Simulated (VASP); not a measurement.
# Li3Pt (Fm-3m) in VASP: a series of runs, part 2 of 3

VASP 6.6.1. Earlier steps stand in the parts before.

### Step 4. Single point, PBEsol+D3(BJ)

This run uses another cell than the first one, of 13.96 Å³/atom.

Contents of INCAR:

```
SYSTEM = Li3Pt
ALGO = Normal ; EDIFF = 1E-6
ENCUT = 750 ; GGA = PS
GGA_COMPAT = .FALSE. ; ISIF = 2
ISMEAR = -1 ; IVDW = 12
LASPH = .TRUE. ; LCHARG = .TRUE.
LELF = .TRUE. ; LREAL = .FALSE.
LVHAR = .TRUE. ; LWAVE = .FALSE.
NBANDS = 18 ; NELM = 120
PREC = Accurate ; SIGMA = 0.1
```

Contents of KPOINTS:

```
k-points
0
G
  7 7 7
  0 0 0
```

Contents of POSCAR:

```
Li3Pt
1.0
    0.0000000000      3.0339043345      3.0339043345
    3.0339043345      0.0000000000      3.0339043345
    3.0339043345      3.0339043345      0.0000000000
Li Pt
3 1
Direct
    0.2500000000      0.2500000000      0.2500000000
    0.7500000000      0.7500000000      0.7500000000
    0.5000000000      0.5000000000      0.5000000000
    0.0000000000      0.0000000000      0.0000000000
```

Potentials or basis: VASP PAW PBE potentials, release 64 (Li_sv, Pt).

Launch:

```
> cat potpaw_PBE.64/Li_sv/POTCAR potpaw_PBE.64/Pt/POTCAR > POTCAR
> mpirun -np 1 vasp_std > vasp.out
```

OUTCAR:

```text
SYSTEM = Li3Pt
   EDIFF = 1E-6
   ENCUT = 750
   GGA = PS
   ISIF = 2
   ISMEAR = -1
   IVDW = 12
   LASPH = .TRUE.
   LREAL = .FALSE.
   NELM = 120
   PREC = Accurate
 IVDW          = 12

 ion  position               nearest neighbor table
   1  0.250  0.250  0.250-   4 2.63   4 2.63   4 2.63   4 2.63
   2  0.750  0.750  0.750-   4 2.63   4 2.63   4 2.63   4 2.63
   3  0.500  0.500  0.500-   4 3.03   4 3.03   4 3.03   4 3.03   4 3.03   4 3.03
   4  0.000  0.000  0.000-   2 2.63   2 2.63   2 2.63   1 2.63   2 2.63   1 2.63   1 2.63   1 2.63
                             3 3.03   3 3.03   3 3.03   3 3.03   3 3.03   3 3.03

  LATTYP: Found a face centered cubic cell.
 ALAT       =     6.0678086690

  Lattice vectors:

 A1 = (   0.0000000000,   3.0339043345,   3.0339043345)
 A2 = (   3.0339043345,   0.0000000000,   3.0339043345)
 A3 = (   3.0339043345,   3.0339043345,   0.0000000000)

Analysis of symmetry for initial positions (statically):
=====================================================================
 Subroutine PRICEL returns:
 Original cell was already a primitive cell.

 Routine SETGRP: Setting up the symmetry group for a
 face centered cubic supercell.

 Subroutine GETGRP returns: Found 48 space group operations
 (whereof 48 operations were pure point group operations)
 out of a pool of 48 trial point group operations.

The static configuration has the point symmetry O_h .

Analysis of symmetry for dynamics (positions and initial velocities):
=====================================================================
 Subroutine PRICEL returns:
 Original cell was already a primitive cell.

 Routine SETGRP: Setting up the symmetry group for a
 face centered cubic supercell.

 Subroutine GETGRP returns: Found 48 space group operations
 (whereof 48 operations were pure point group operations)
 out of a pool of 48 trial point group operations.

The dynamic configuration has the point symmetry O_h .

 Subroutine INISYM returns: Found 48 space group operations
 (whereof 48 operations are pure point group operations),
 and found     1 'primitive' translations

----------------------------------------------------------------------------------------

                                     Primitive cell

  volume of cell :      55.8516

  direct lattice vectors                    reciprocal lattice vectors
     0.000000000  3.033904334  3.033904334    -0.164804142  0.164804142  0.164804142
     3.033904334  0.000000000  3.033904334     0.164804142 -0.164804142  0.164804142
     3.033904334  3.033904334  0.000000000     0.164804142  0.164804142 -0.164804142

  length of vectors
     4.290588657  4.290588657  4.290588657     0.285449147  0.285449147  0.285449147

  position of ions in fractional coordinates (direct lattice)
     0.250000000  0.250000000  0.250000000
     0.750000000  0.750000000  0.750000000
     0.500000000  0.500000000  0.500000000
     0.000000000  0.000000000  0.000000000

  ion indices of the primitive-cell ions
   primitive index   ion index
                 1           1
                 2           2
                 3           3
                 4           4

----------------------------------------------------------------------------------------

 KPOINTS: k-points
[... 22 lines left out ...]

 Following reciprocal coordinates:
            Coordinates               Weight
  0.000000  0.000000  0.000000      1.000000
  0.142857  0.000000  0.000000      8.000000
  0.285714  0.000000  0.000000      8.000000
  0.428571  0.000000  0.000000      8.000000
  0.142857  0.142857  0.000000      6.000000
  0.285714  0.142857  0.000000     24.000000
[... 12 lines left out ...]
 -0.428571  0.428571  0.142857     24.000000
 -0.285714  0.428571  0.142857     24.000000
   k-points           NKPTS =     20   k-points in BZ     NKDIM =     20   number of bands    NBANDS=     18
   number of dos      NEDOS =    301   number of ions     NIONS =      4
   total plane-waves  NPLWV =  64000
   dimension x,y,z NGX =    40 NGY =   40 NGZ =   40
   dimension x,y,z NGXF=    80 NGYF=   80 NGZF=   80
   ions per type =               3   1
   NGX,Y,Z   is equivalent  to a cutoff of  15.50, 15.50, 15.50 a.u.
   NGXF,Y,Z  is equivalent  to a cutoff of  31.00, 31.00, 31.00 a.u.
 SYSTEM =  Li3Pt
   PREC   = accura    normal or accurate (medium, high low for compatibility)
   ISTART =      0    job   : 0-new  1-cont  2-samecut
   ICHARG =      2    charge: 1-file 2-atom 10-const
   ISPIN  =      1    spin polarized calculation?
   LNONCOLLINEAR =      F non collinear calculations
   LSORBIT =      F    spin-orbit coupling
   LASPH  =      T    aspherical Exc in radial PAW
   ENCUT  =  750.0 eV  55.12 Ry    7.42 a.u.   9.58  9.58  9.58*2*pi/ulx,y,z
   NELM   =    120;   NELMIN=  2; NELMDL= -5     # of ELM steps
   EDIFF  = 0.1E-05   stopping-criterion for ELM
   LREAL  =      F    real-space projection
   EDIFFG = 0.1E-04   stopping-criterion for IOM
   NSW    =      0    number of steps for IOM
   IBRION =     -1    ionic relax: 0-MD 1-quasi-New 2-CG
   NFREE  =      0    steps in history (QN), initial steepest desc. (CG)
   ISIF   =      2    stress and relaxation
   ISYM   =      2    0-nonsym 1-usesym 2-fastsym
   POTIM  = 0.5000    time-step for ionic-motion
   TEBEG  =    0.0;   TEEND  =   0.0 temperature during run
   PSTRESS=    0.0 pullay stress
   NELECT =      19.0000    total number of electrons
   NUPDOWN=      -1.0000    fix difference up-down
   EMIN   =  10.00;   EMAX   =-10.00  energy-range for DOS
   EFERMI =   0.00;   METHOD = LEGACY
   ISMEAR =    -1;   SIGMA  =   0.10  broadening in eV -4-tet -1-fermi 0-gaus
   EFERMI_NEDOS =   21; number of points for ismear=-14 and -15
   IALGO  =     38    algorithm
   IMIX   =      4    mixing-type and parameters
     AMIX     =   0.40;   BMIX     =  1.00
     AMIX_MAG =   1.60;   BMIX_MAG =  1.00
  volume/ion in A,a.u.               =      13.96        94.23
  Fermi-wavevector in a.u.,A,eV,Ry     =   1.142828  2.159631 17.769964  1.306056
  Thomas-Fermi vector in A             =   2.279525
   LORBIT       =      0    0 simple, 1 ext, 2 COOP (PROOUT), +10 PAW based schemes
   GGA     = PS    functional components
   LHFCALC =     F    Hartree Fock is set to
   AEXX    =    0.0000 exact exchange contribution
   IVDW    =    12    specifies the selected vdW correction
   LEPSILON=     F    determine dielectric tensor
   LRPA    =     F    only Hartree local field effects (RPA)
 non-spin polarized calculation
  energy-cutoff  :      750.00
  volume of cell :       55.85
 maximum number of plane-waves:      2643
 NGX is ok and might be reduce to    40
   NGX = 19   NGY = 19   NGZ = 19

 number of electron      19.0000004 magnetization

 Free energy of the ion-electron system (eV)
  ---------------------------------------------------
  ext. energy  EPLUGINS =         0.00000000
  ---------------------------------------------------
  free energy    TOTEN  =       -14.29210313 eV

  energy without entropy =      -14.25693110  energy(sigma->0) =      -14.27451711

 E-fermi :   3.7980     XC(G=0):  -9.6097

 val. band max:        3.7603023321   @ k =   0.4286   0.4286   0.0000
 cond. band min:       3.8971182443   @ k =  -0.2857   0.4286   0.1429
 fundamental gap:      0.1368159122
 Fermi energy:         3.7979997437

 k-point     1 :       0.0000    0.0000    0.0000
  band No.  band energies     occupation
      1     -41.4864      2.00000
      2     -40.7506      2.00000
      3     -40.7291      2.00000
      4      -1.6916      2.00000
      5       1.0835      2.00000
      6       1.0835      2.00000
[... 397 lines left out ...]
      5       0.9809      2.00000
      6       1.4358      2.00000
[... 10 lines left out ...]
     17      15.1941      0.00000
     18      16.4843      0.00000

------------------------ aborting loop because EDIFF is reached ----------------------------------------

 Edisp (eV)   -1.27915

 E8    (eV) :    -0.8417

  FORCE on cell =-STRESS in cart. coord.  units (eV):
  Direction    XX          YY          ZZ          XY          YZ          ZX
  --------------------------------------------------------------------------------------
  -------------------------------------------------------------------------------------
  Total      -1.82355    -1.82355    -1.82355     0.00000     0.00000     0.00000
  in kB     -52.31089   -52.31089   -52.31089     0.00000     0.00000     0.00000
  external pressure =      -52.31 kB  Pullay stress =        0.00 kB

 VOLUME and BASIS-vectors are now :
 -----------------------------------------------------------------------------
  energy-cutoff  :      750.00
  volume of cell :       55.85
      direct lattice vectors                 reciprocal lattice vectors
     0.000000000  3.033904334  3.033904334    -0.164804142  0.164804142  0.164804142
     3.033904334  0.000000000  3.033904334     0.164804142 -0.164804142  0.164804142
     3.033904334  3.033904334  0.000000000     0.164804142  0.164804142 -0.164804142

 POSITION                                       TOTAL-FORCE (eV/Angst)
 -----------------------------------------------------------------------------------
      1.51695      1.51695      1.51695         0.000000     -0.000000      0.000000
      4.55086      4.55086      4.55086         0.000000     -0.000000     -0.000000
      3.03390      3.03390      3.03390        -0.000000      0.000000     -0.000000
      0.00000      0.00000      0.00000        -0.000000      0.000000     -0.000000
 -----------------------------------------------------------------------------------
    total drift:                               -0.000000      0.000000      0.000000

  FREE ENERGIE OF THE ION-ELECTRON SYSTEM (eV)
  ---------------------------------------------------
  free  energy   TOTEN  =       -15.5712525470 eV

  energy  without entropy=      -15.5360805192  energy(sigma->0) =      -15.55366653
```

OSZICAR:

```text
N       E                     dE             d eps       ncg     rms          rms(c)
DAV:   1     0.113138188259E+03    0.11314E+03   -0.10150E+04   720   0.138E+03
DAV:   2    -0.262983741454E+01   -0.11577E+03   -0.10684E+03   776   0.295E+02
DAV:   3    -0.144739965542E+02   -0.11844E+02   -0.11621E+02  1310   0.589E+01
DAV:   4    -0.147609144100E+02   -0.28692E+00   -0.28576E+00   924   0.127E+01
DAV:   5    -0.147707838106E+02   -0.98694E-02   -0.98670E-02  1092   0.181E+00    0.540E+00
DAV:   6    -0.144167096381E+02    0.35407E+00   -0.19364E+00   766   0.968E+00    0.154E+00
DAV:   7    -0.143063521459E+02    0.11036E+00   -0.21158E-01   766   0.349E+00    0.976E-01
DAV:   8    -0.142929352870E+02    0.13417E-01   -0.22400E-02  1024   0.882E-01    0.243E-01
DAV:   9    -0.142920388481E+02    0.89644E-03   -0.99757E-03   902   0.639E-01    0.102E-01
DAV:  10    -0.142920874221E+02   -0.48574E-04   -0.18070E-04   980   0.939E-02    0.435E-02
DAV:  11    -0.142921032809E+02   -0.15859E-04   -0.47106E-05   912   0.483E-02    0.503E-03
DAV:  12    -0.142921031263E+02    0.15461E-06   -0.19654E-06   952   0.114E-02
   1 F= -.15571253E+02 E0= -.15553667E+02  d E =-.351720E-01
```

Wall time 25 s (1 thread of Intel Xeon 8481C, shared host); peak memory 0.26 GiB.

Results:

```
Free energy                : -15.5713 eV
Pressure                   : -5.2 GPa
Band gap on the k mesh     : zero (an odd number of electrons rules out a gap without spin polarisation)
Dispersion energy per atom : -0.320 eV
```

Caveat: three body term missing; the cell stands under tension; the PAW data sets were made with another functional, which shifts forces and pressure a little; spin-orbit coupling is left out, which moves the levels of the heavy elements.

(Continued in part 3 of 3.)

The gap in the log of VASP goes by the Fermi energy; the results here count the filled bands.